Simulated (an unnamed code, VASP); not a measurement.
**Cross-check of Ge (amorphous Ge) between VASP and the unnamed code**

One calculation is typed for both programs; each brings its own data sets. How far apart do they land? The cell is taken from a series of runs on this material, whose earlier steps may have relaxed, scaled, displaced or heated it; both programs get it as it stands.

Calculated with the unnamed code; plane waves, with VASP 6.6.1 beside it; revPBE.

### 1. Starting point

The cell holds 61 atoms: 61 Ge. Cell: a = 11.188 Å, b = 11.188 Å, c = 11.188 Å, α = 90.0°, β = 90.0°, γ = 90.0°. As first built, before any earlier steps moved the atoms or strained the cell (in the runner's words): 61 atoms (61 Ge) placed at random at 5.25 g/cm^3, melted at 3500 K for 10 ps at fixed volume with the Tersoff potential (Tersoff, Phys. Rev. B 39, 5566 (1989)). Quenched from 3500 K to 500 K at 3 K/ps and fixed volume, held 5 ps.

### 2. The unnamed code: single point, revPBE, pair 1

The unnamed code runs on its default PAW (the set named soft_2) files.

With cell and atoms fixed, the geometry can't cause a difference; cores, projectors, grids and the points listed under the comparison can.

The input, input.yaml:

```yaml
crystal:
  lattice:
    - [11.1875, 0.0, 0.0]
    - [0.0, 11.1875, 0.0]
    - [0.0, 0.0, 11.1875]
  atoms:
    - { symbol: Ge, position: [0.20699, 0.75095, 0.53111] }
    - { symbol: Ge, position: [0.72232, 0.04994, 0.43601] }
    - { symbol: Ge, position: [0.07626, 0.2107, 0.75104] }
    - { symbol: Ge, position: [0.70829, 0.29301, 0.72072] }
    - { symbol: Ge, position: [0.15203, 0.19666, 0.18113] }
    - { symbol: Ge, position: [0.58672, 0.36453, 0.33931] }
    - { symbol: Ge, position: [0.00256, 0.57002, 0.32419] }
    - { symbol: Ge, position: [0.12994, 0.01351, 0.84389] }
    - { symbol: Ge, position: [0.62448, 0.25977, 0.93811] }
    - { symbol: Ge, position: [0.35327, 0.68115, 0.688] }
    - { symbol: Ge, position: [0.73609, 0.37712, 0.51352] }
    - { symbol: Ge, position: [0.24863, 0.54804, 0.8228] }
    - { symbol: Ge, position: [0.05554, 0.66782, 0.83152] }
    - { symbol: Ge, position: [0.95362, 0.69018, 0.02867] }
    - { symbol: Ge, position: [0.27871, 0.87397, 0.15516] }
    - { symbol: Ge, position: [0.87014, 0.22514, 0.4377] }
    - { symbol: Ge, position: [0.44796, 0.82514, 0.81427] }
    - { symbol: Ge, position: [0.88542, 0.91328, 0.3568] }
    - { symbol: Ge, position: [0.78468, 0.9271, 0.77869] }
    - { symbol: Ge, position: [0.26834, 0.51491, 0.16306] }
    - { symbol: Ge, position: [0.48473, 0.67908, 0.40059] }
    - { symbol: Ge, position: [0.19404, 0.20338, 0.39659] }
    - { symbol: Ge, position: [0.67418, 0.47724, 0.18333] }
    - { symbol: Ge, position: [0.1758, 0.36713, 0.04584] }
    - { symbol: Ge, position: [0.12928, 0.68791, 0.18843] }
    - { symbol: Ge, position: [0.98236, 0.44397, 0.99509] }
    - { symbol: Ge, position: [0.62242, 0.78194, 0.08404] }
    - { symbol: Ge, position: [0.90946, 0.22009, 0.21853] }
    - { symbol: Ge, position: [0.66178, 0.742, 0.74067] }
    - { symbol: Ge, position: [0.91251, 0.33689, 0.80301] }
    - { symbol: Ge, position: [0.39224, 0.05725, 0.42088] }
    - { symbol: Ge, position: [0.38423, 0.57556, 0.9866] }
    - { symbol: Ge, position: [0.42312, 0.78341, 0.01554] }
    - { symbol: Ge, position: [0.04322, 0.92542, 0.52181] }
    - { symbol: Ge, position: [0.65737, 0.67681, 0.26587] }
    - { symbol: Ge, position: [0.93367, 0.89045, 0.12707] }
    - { symbol: Ge, position: [0.54869, 0.60469, 0.59976] }
    - { symbol: Ge, position: [0.72584, 0.64864, 0.92607] }
    - { symbol: Ge, position: [0.34106, 0.02476, 0.78796] }
    - { symbol: Ge, position: [0.45117, 0.11383, 0.62612] }
    - { symbol: Ge, position: [0.70375, 0.14094, 0.10846] }
    - { symbol: Ge, position: [0.75012, 0.94625, 0.01274] }
    - { symbol: Ge, position: [0.4144, 0.18719, 0.933] }
    - { symbol: Ge, position: [0.56148, 0.15013, 0.2869] }
    - { symbol: Ge, position: [0.25322, 0.39228, 0.49681] }
    - { symbol: Ge, position: [0.38479, 0.48571, 0.3461] }
    - { symbol: Ge, position: [0.04905, 0.14327, 0.53775] }
    - { symbol: Ge, position: [0.11056, 0.55216, 0.50933] }
    - { symbol: Ge, position: [0.36104, 0.1035, 0.14772] }
    - { symbol: Ge, position: [0.5477, 0.43581, 0.73337] }
    - { symbol: Ge, position: [0.1037, 0.00941, 0.06866] }
    - { symbol: Ge, position: [0.00153, 0.87037, 0.73306] }
    - { symbol: Ge, position: [0.37757, 0.32202, 0.66683] }
    - { symbol: Ge, position: [0.96876, 0.53075, 0.68886] }
    - { symbol: Ge, position: [0.25616, 0.32241, 0.84157] }
    - { symbol: Ge, position: [0.79066, 0.60254, 0.5783] }
    - { symbol: Ge, position: [0.82532, 0.70586, 0.38527] }
    - { symbol: Ge, position: [0.67565, 0.08942, 0.65159] }
    - { symbol: Ge, position: [0.34755, 0.84867, 0.36641] }
    - { symbol: Ge, position: [0.88478, 0.44063, 0.17891] }
    - { symbol: Ge, position: [0.57843, 0.48083, 0.96915] }
kpoints:
  mp_grid: { grid: [1, 1, 1] }
hamiltonian:
  xc: revpbe
scf:
  occupations: { method: fermi_dirac, width: 0.05 }
output:
  forces: true
  stress: true
  populations: true
  dos:
    method: { smearing: { sigma: 0.08 } }
    de: 0.1
    projected: { site_lists: { Ge: [Ge] } }
  eigenvalues: true
```

On the command line:

```sh
> dft run input.yaml --threads 4 --pin off --max-ram 8192MiB --backend cpu --events-out ev --progress --plain --runs-dir out
```

Numbers of over 12 decimals in the logs are rounded to 6 here.

Log:

```text
Engine: dft, aarch64-unknown-linux-gnu
Pseudopotentials: kind: paw
Pseudopotential: Ge, paw, valence charge 14, recommended cutoff 420 eV (normal), Ge.paw
Functional definition: revPBE
  parameter kappa = 1.245
  parameter beta = 0.066725
  exchange = pbe_x(kappa = kappa, mu = beta*pi^2/3)
  correlation = pbe_c(beta = beta)
Crystal: 61 atoms, lattice volume = 1400.229 Å³
Basis set: ecut = 420 eV, 27369 PW (Γ), exchange–correlation on 150×150×150 points (8 copies of the dense FFT grid, shifted against one another)
Bands: 513, of which v1, the nominal top of the filled ones, is band 427 counted from 1 (426 counted from 0)
Symmetry: 1 space group operations
Space group: P1 (ITA 1), of the structure as read, at distance tolerance 1.1e-4 Å
k-points: 1
Non-local potential: Ge, projectors of the file, l = 0: 2, l = 1: 2, l = 2: 3, l = 3: 1
PAW form: soft (Blöchl's): semilocal exchange-correlation on the pseudo side does not see the compensation charge
PAW frozen core: Ge, regenerated for the run's functional, and the local potential with it (the file was generated under x = pbe(κ = 0.804, μ = 0.219515), c = pbe(β = 0.066725))
PAW one-centre angular grid: Ge, 590 points (default); XC on 64 Gauss nodes
Initial density: superposition of atomic densities (neutral atoms: chi_scale 0, normalization atom), corrected by the library's trained network
Initial wavefunctions: pseudopotential atomic-orbital guess
Functional: x = revpbe(κ = 1.245, μ = 0.219515), c = pbe(β = 0.066725)
SCF iter   1: F=—  HF=-262224.581938 eV  |F-HF|=—  |Δ(HF+E_count)|=         —  Δρ=4.53e-3  dr2=8.54e-1  ethr=1.77e-3  ⟨swp⟩=6.0  Hψ=1821  notcnv=0
preconditioner: auto → LDOS  [metal: Δε(μ)=0.068 eV  Ē_g=22.201 eV  σ=0.050 eV  W_gap=0.33  n_scr=388 (ndim 8)  ℏωp=29.0 eV  f_vac=0.073  D(μ)=19.13/eV (n_scr^D=80)  β→1.0]
SCF iter   2: F=—  HF=-262224.506497 eV  |F-HF|=—  |Δ(HF+E_count)|=   7.54e-2  Δρ=3.02e-3  dr2=2.46e-1  ethr=1.00e-4  ⟨swp⟩=2.0  Hψ=1034  notcnv=0  defer=69
SCF iter   3: F=—  HF=-262224.419132 eV  |F-HF|=—  |Δ(HF+E_count)|=   8.74e-2  Δρ=8.21e-4  dr2=2.64e-2  ethr=2.89e-5  ⟨swp⟩=2.0  Hψ=888  notcnv=0  defer=69
SCF iter   4: F=—  HF=-262224.413419 eV  |F-HF|=—  |Δ(HF+E_count)|=   5.71e-3  Δρ=2.43e-4  dr2=2.38e-3  ethr=3.10e-6  ⟨swp⟩=2.0  Hψ=864  notcnv=0  defer=69
SCF iter   5: F=—  HF=-262224.413381 eV  |F-HF|=—  |Δ(HF+E_count)|=   3.82e-5  Δρ=9.60e-5  dr2=3.77e-4  ethr=2.78e-7  ⟨swp⟩=2.0  Hψ=874  notcnv=0  defer=69
SCF iter   6: F=—  HF=-262224.413383 eV  |F-HF|=—  |Δ(HF+E_count)|=   1.89e-6  Δρ=3.47e-5  dr2=4.32e-5  ethr=4.41e-8  ⟨swp⟩=2.0  Hψ=872  notcnv=0  defer=69
SCF iter   7: F=—  HF=-262224.412440 eV  |F-HF|=—  |Δ(HF+E_count)|=   9.43e-4  Δρ=1.45e-5  dr2=6.66e-6  ethr=5.06e-9  ⟨swp⟩=2.0  Hψ=941  notcnv=0  defer=69
SCF iter   8: F=—  HF=-262224.412440 eV  |F-HF|=—  |Δ(HF+E_count)|=   2.23e-7  Δρ=5.75e-6  dr2=1.01e-6  ethr=7.80e-10  ⟨swp⟩=2.0  Hψ=849  notcnv=0  defer=69
SCF iter   9: F=—  HF=-262224.412440 eV  |F-HF|=—  |Δ(HF+E_count)|=   2.62e-9  Δρ=2.40e-6  dr2=1.96e-7  ethr=1.18e-10  ⟨swp⟩=2.0  Hψ=720  notcnv=0  defer=69
SCF iter  10: F=-262224.412440 eV  HF=-262224.412440 eV  |F-HF|=1.72e-8  |Δ(HF+E_count)|=   4.13e-9  Δρ=9.20e-7  dr2=2.77e-8  ethr=1.17e-11  ⟨swp⟩=8.0  Hψ=2154  notcnv=0
SCF 1 converged in 10 iterations: F = -262224.412440 eV  dr2 = 2.77e-8
  greatest PAW one-centre occupation: 0.998 electrons in one spin orbital (limit 2), on the Ge atom at site 49 (counted from 0), in its partial waves of l = 2
SCF converged after 10 iterations
Free energy (F): -262224.412440 eV
Harris-Foulkes:  -262224.412440 eV  (|F-HF|=1.72e-8)
Internal energy: -262224.255831 eV  (E = F + TS)
E sigma→0 (E₀):  -262224.334135 eV
Entropy (-TS):   -0.156609 eV (-2.567 meV/atom)
Fermi energy:    8.189953 eV
--- Per-component energies (eV) ---
  E_band       = -9160.168455
  E_kinetic    = 6777.977126
  E_local      = -153695.530621  (includes V_loc(G=0)·N_el)
  E_nonlocal   = 25459.097409
  E_hartree    = 67568.827038
  E_xc         = -4608.422522
  E_vxc        = -3926.339725  (∫ρ·V_xc dr)
  E_paw        = -123389.969517  (= ΣΔE_a)
  E_vpaw       = -18913.040007  (= ΣTr[D̂ρ^β])
  E_aug_tail   = 0.019358  (compensation charges beyond the density's cutoff)
  E_ewald      = -80328.290683
  E_core_change = -7.963418  (= ΣΔE_core)
  E_smearing   = -0.156609  (= −TS)
  E_closure    = 0.000000  (closes the sum)
  Σ components = -262224.412440   (vs F -262224.412440, Δ=0.00e0)
--- Forces (eV/Å), atoms counted from 1 ---
  atom   1  Ge     0.27084402     1.02658672    -0.56417232
  atom   2  Ge    -0.07189397     0.41133962    -0.45496616
  atom   3  Ge     0.97805975    -0.71946560     0.10393563
  atom   4  Ge     1.24496542    -0.48820551     0.32567213
  atom   5  Ge    -0.58320102     0.02017618    -0.06983588
  atom   6  Ge    -0.83838638    -0.23123270     0.62056177
[...]
atom  27  Ge     0.74477289     0.24480080    -0.73928169
  atom  28  Ge    -0.39306090     0.18346101    -0.39039341
  atom  29  Ge     0.02330392     0.92361089     0.40550573
  atom  30  Ge    -0.64546124     1.09731427     0.12022652
  atom  31  Ge    -0.74828215     0.62822594    -0.07690630
  atom  32  Ge     0.16601586    -0.09493604     1.24364779
  atom  33  Ge    -0.31990528     0.04634416     1.13604962
  atom  34  Ge     0.13650274    -0.68193734     0.36010584
  atom  35  Ge    -0.87647369    -0.11781948     0.01454163
  atom  36  Ge    -0.82465645     0.35897644     0.51593252
  atom  37  Ge    -0.20352400     0.44943410    -0.66249717
  atom  38  Ge     0.12813240    -0.10140376     0.96852454
  atom  39  Ge     0.52288101    -0.76691663     0.72694202
  atom  40  Ge     0.23142673     0.33315323    -0.35760836
  atom  41  Ge     1.00525440    -0.06726003     0.14835901
  atom  42  Ge    -0.02956790     0.29578010    -0.21524003
  atom  43  Ge    -0.16286385    -0.43202969     0.61186578
  atom  44  Ge     0.38730583    -0.24609328     0.58940117
[...]
atom  54  Ge    -0.13556178    -0.54418805    -0.24201587
  atom  55  Ge    -0.89683264    -0.38475296     0.25515434
  atom  56  Ge    -0.14114401    -0.47057537    -0.53905312
  atom  57  Ge     1.26896712    -0.21350386     0.41439051
  atom  58  Ge    -0.13608967    -0.88894211     0.02928034
  atom  59  Ge    -0.69810360    -0.44652479     0.70951664
  atom  60  Ge     0.10494005    -0.62858563     1.05787379
  atom  61  Ge     0.66163135    -0.44485757     0.26189040
  max |Σ_I F_I| component: 2.30e-5 eV/Å
--- Stress (GPa, compression-positive) ---
        4.458503       0.708781      -1.715435
        0.708781       5.265947      -0.302163
       -1.715435      -0.302163       4.850869
  P = ⅓ Tr σ = 4.8584 GPa (48.584 kbar)
--- Band table (eV) ---
  k-point 0: bands = [... 423 lower, 7.8340, 7.9539, 8.0081, 8.1570, 8.2186, 8.3990, 8.5390, 8.6008, ... 82 higher]
--- Löwdin populations: 61 sites ---
  site symbol       q [e]
     0     Ge     13.9823
     1     Ge     14.0001
     2     Ge     13.9645
     3     Ge     13.9844
     4     Ge     14.0108
     5     Ge     13.9906
     6     Ge     13.9750
     7     Ge     13.9763
     8     Ge     13.9864
     9     Ge     13.9507
    10     Ge     13.9542
    11     Ge     14.0411
    12     Ge     13.9484
    13     Ge     14.0092
    14     Ge     13.9866
    15     Ge     14.0068
    16     Ge     13.9947
    17     Ge     13.9704
    18     Ge     13.9717
    19     Ge     14.0043
    20     Ge     13.9880
    21     Ge     13.9746
    22     Ge     13.9726
    23     Ge     13.9341
[...]
53     Ge     13.9867
    54     Ge     13.9836
    55     Ge     13.9680
    56     Ge     13.9910
    57     Ge     13.9556
    58     Ge     13.9665
    59     Ge     13.9753
    60     Ge     13.9769
  spilling = 0.001712 (of n_electrons = 854.000000)
```

Wall time 37 s (4 threads of Arm Neoverse V1, shared host); peak memory 2.1 GiB.

### 3. VASP: single point, revPBE, pair 1

The same cell, functional, mesh and smearing now go to VASP, with its own data sets.

Lines of VASP's logs that name or quote its potential files are left out.

The input, INCAR:

```
SYSTEM = Ge
PREC = Accurate
ENCUT = 500
EDIFF = 1E-06
NELM = 120
ISMEAR = -1
SIGMA = 0.05
LREAL = Auto
ALGO = Normal
GGA = RE
NBANDS = 496
LORBIT = 11
LWAVE = .FALSE.
LCHARG = .FALSE.
ISIF = 2
LASPH = .TRUE.
GGA_COMPAT = .FALSE.
NCORE = 2
```

The input, POSCAR:

```
Ge
1.0
   11.1875000000      0.0000000000      0.0000000000
    0.0000000000     11.1875000000      0.0000000000
    0.0000000000      0.0000000000     11.1875000000
Ge
61
Direct
    0.2069900000      0.7509500000      0.5311100000
    0.7223200000      0.0499400000      0.4360100000
    0.0762600000      0.2107000000      0.7510400000
    0.7082900000      0.2930100000      0.7207200000
    0.1520300000      0.1966600000      0.1811300000
    0.5867200000      0.3645300000      0.3393100000
    0.0025600000      0.5700200000      0.3241900000
    0.1299400000      0.0135100000      0.8438900000
    0.6244800000      0.2597700000      0.9381100000
    0.3532700000      0.6811500000      0.6880000000
    0.7360900000      0.3771200000      0.5135200000
    0.2486300000      0.5480400000      0.8228000000
    0.0555400000      0.6678200000      0.8315200000
    0.9536200000      0.6901800000      0.0286700000
    0.2787100000      0.8739700000      0.1551600000
    0.8701400000      0.2251400000      0.4377000000
    0.4479600000      0.8251400000      0.8142700000
    0.8854200000      0.9132800000      0.3568000000
    0.7846800000      0.9271000000      0.7786900000
    0.2683400000      0.5149100000      0.1630600000
    0.4847300000      0.6790800000      0.4005900000
    0.1940400000      0.2033800000      0.3965900000
    0.6741800000      0.4772400000      0.1833300000
    0.1758000000      0.3671300000      0.0458400000
    0.1292800000      0.6879100000      0.1884300000
    0.9823600000      0.4439700000      0.9950900000
    0.6224200000      0.7819400000      0.0840400000
    0.9094600000      0.2200900000      0.2185300000
    0.6617800000      0.7420000000      0.7406700000
    0.9125100000      0.3368900000      0.8030100000
    0.3922400000      0.0572500000      0.4208800000
    0.3842300000      0.5755600000      0.9866000000
    0.4231200000      0.7834100000      0.0155400000
    0.0432200000      0.9254200000      0.5218100000
    0.6573700000      0.6768100000      0.2658700000
    0.9336700000      0.8904500000      0.1270700000
    0.5486900000      0.6046900000      0.5997600000
    0.7258400000      0.6486400000      0.9260700000
    0.3410600000      0.0247600000      0.7879600000
    0.4511700000      0.1138300000      0.6261200000
    0.7037500000      0.1409400000      0.1084600000
    0.7501200000      0.9462500000      0.0127400000
    0.4144000000      0.1871900000      0.9330000000
    0.5614800000      0.1501300000      0.2869000000
    0.2532200000      0.3922800000      0.4968100000
    0.3847900000      0.4857100000      0.3461000000
    0.0490500000      0.1432700000      0.5377500000
    0.1105600000      0.5521600000      0.5093300000
    0.3610400000      0.1035000000      0.1477200000
    0.5477000000      0.4358100000      0.7333700000
    0.1037000000      0.0094100000      0.0686600000
    0.0015300000      0.8703700000      0.7330600000
    0.3775700000      0.3220200000      0.6668300000
    0.9687600000      0.5307500000      0.6888600000
    0.2561600000      0.3224100000      0.8415700000
    0.7906600000      0.6025400000      0.5783000000
    0.8253200000      0.7058600000      0.3852700000
    0.6756500000      0.0894200000      0.6515900000
    0.3475500000      0.8486700000      0.3664100000
    0.8847800000      0.4406300000      0.1789100000
    0.5784300000      0.4808300000      0.9691500000
```

The input, KPOINTS:

```
Automatic mesh
0
Gamma
1 1 1
0 0 0
```

Potentials, in the order of the species: Ge_d (PBE family, release 64).

On the command line:

```sh
> mpirun -np 8 vasp_gam
```

Log:

```text
[banner, memory and clock lines left out]
running    8 mpi-ranks, on    1 nodes
[...]
|                                                                             |
|               ----> ADVICE to this user running VASP <----                  |
|                                                                             |
|     You enforced a specific xc type in the INCAR file but a different       |
|     [... a line on the potential file left out ...]
|     I HOPE YOU KNOW WHAT YOU ARE DOING!                                     |
|                                                                             |

 LDA part: xc-table for (Slater+PW92), standard interpolation
 POSCAR, INCAR and KPOINTS ok, starting setup
[...]
entering main loop
       N       E                     dE             d eps       ncg     rms          rms(c)
DAV:   1     0.180145253948E+05    0.18015E+05   -0.33438E+05  1032   0.537E+03
DAV:   2     0.436002060276E+04   -0.13655E+05   -0.13109E+05   992   0.124E+03
DAV:   3     0.685309057146E+03   -0.36747E+04   -0.35405E+04   992   0.332E+02
DAV:   4    -0.148238006449E+03   -0.83355E+03   -0.76856E+03  1112   0.145E+02
[...]
DAV:  17    -0.239565615612E+03   -0.14149E-04   -0.10530E-04  1224   0.361E-02    0.411E-03
DAV:  18    -0.239565618143E+03   -0.25307E-05   -0.22447E-05   968   0.287E-02    0.305E-03
DAV:  19    -0.239565618282E+03   -0.13842E-06   -0.22522E-06   760   0.232E-02
   1 F= -.23956562E+03 E0= -.23948730E+03  d E =-.156644E+00
```

Hardware: 8 MPI ranks of AMD EPYC 7R43 (Zen 3), shared host.

From OUTCAR (step 3):

```text
  Total       37.6540892     44.7051084     41.0107030      6.2003582     -2.6327995    -15.0381636
  in kB       43.0847507     51.1527032     46.9254722      7.0946050     -3.0125151    -17.2070430
  external PRESSURE =      47.0543087 kB  Pullay stress =       0.0000000 kB

 POSITION                                       TOTAL-FORCE (eV/Angst)
 -----------------------------------------------------------------------------------
      2.31570      8.40125      5.94179         0.270969      1.025272     -0.562895
      8.08096      0.55870      4.87786        -0.069174      0.410904     -0.451196
      0.85316      2.35721      8.40226         0.971853     -0.717683      0.107036
      7.92399      3.27805      8.06306         1.246118     -0.489764      0.325495
      1.70084      2.20013      2.02639        -0.582665      0.023193     -0.069766
      6.56393      4.07818      3.79603        -0.837016     -0.230353      0.612833
      0.02864      6.37710      3.62688        -1.048787      0.257394     -0.304813
      1.45370      0.15114      9.44102        -0.297158      0.612261      0.020448
      6.98637      2.90618     10.49511        -0.459803      0.116063     -0.281087
      3.95221      7.62037      7.69700        -0.513477     -0.076949     -0.558598
      8.23501      4.21903      5.74500         0.198151      1.393482     -0.106947
      2.78155      6.13120      9.20508        -0.799951      0.259117     -0.371279
      0.62135      7.47124      9.30263         0.009015      0.641343      0.230233
     10.66862      7.72139      0.32075        -0.052069     -0.813431     -0.954633
[...]
-----------------------------------------------------------------------------------
    total drift:                                0.000227      0.002966     -0.003218

  FREE ENERGIE OF THE ION-ELECTRON SYSTEM (eV)
  ---------------------------------------------------
  free  energy   TOTEN  =      -239.5656182815 eV

  energy  without entropy=     -239.4089744268  energy(sigma->0) =     -239.48729635

[... 3 further parts left out ...]
[key lines of the parts left out:]
E-fermi :   4.6532
```

The gap is under twice the smearing width, so the edge states are partly filled and the run can't tell a small gap from a semimetal.

### 4. Comparison

Known differences besides the potentials themselves: the cutoff is 420 eV in the unnamed code and 500 eV in VASP (PREC = Accurate, projectors in real space); the unnamed code makes its cores anew for this functional, VASP keeps those of its PBE data sets. Total energies have different zeros and are not compared.

The two programs side by side:

| quantity | unnamed code | VASP | difference |
| --- | --- | --- | --- |
| pressure (GPa) | 4.86 | 4.71 | +0.15 |

Forces on 9 of the 61 atoms, those with the largest forces and the largest differences (eV/Å; atoms numbered as in POSCAR):

| atom | unnamed code x, y, z | VASP x, y, z |
| --- | --- | --- |
| Ge4 | 1.245, -0.488, 0.326 | 1.246, -0.490, 0.325 |
| Ge11 | 0.194, 1.397, -0.104 | 0.198, 1.393, -0.107 |
| Ge17 | 0.584, 1.325, -1.023 | 0.577, 1.322, -1.019 |
| Ge22 | 1.644, -0.112, 0.051 | 1.637, -0.109, 0.055 |
| Ge26 | -0.545, 0.346, -1.219 | -0.546, 0.339, -1.206 |
| Ge33 | -0.320, 0.046, 1.136 | -0.312, 0.043, 1.131 |
| Ge53 | 0.119, -0.306, -1.462 | 0.119, -0.302, -1.461 |
| Ge57 | 1.269, -0.213, 0.414 | 1.261, -0.211, 0.409 |
| Ge60 | 0.105, -0.629, 1.058 | 0.103, -0.631, 1.048 |

The forces differ by 3.8 meV/Å r.m.s., which is 0.7 % of the r.m.s. force of 0.560 eV/Å (both taken over all components).

[end of part 1 of 2]

[Lines on the potential files, build, host, timing and source positions are cut from VASP's logs without a mark.]

[Logs are printed without paths, hosts, clocks, repeated set-up lines and the standing remarks that a program may print on its own settings, such as how far it seeks lower states.]

[Hosts, paths, dates, database ids (printed as entryN), source tags and the programs' standing remarks are cut or masked in the printed files.]

[VASP runs that did not converge can be left out without a line of their own.]
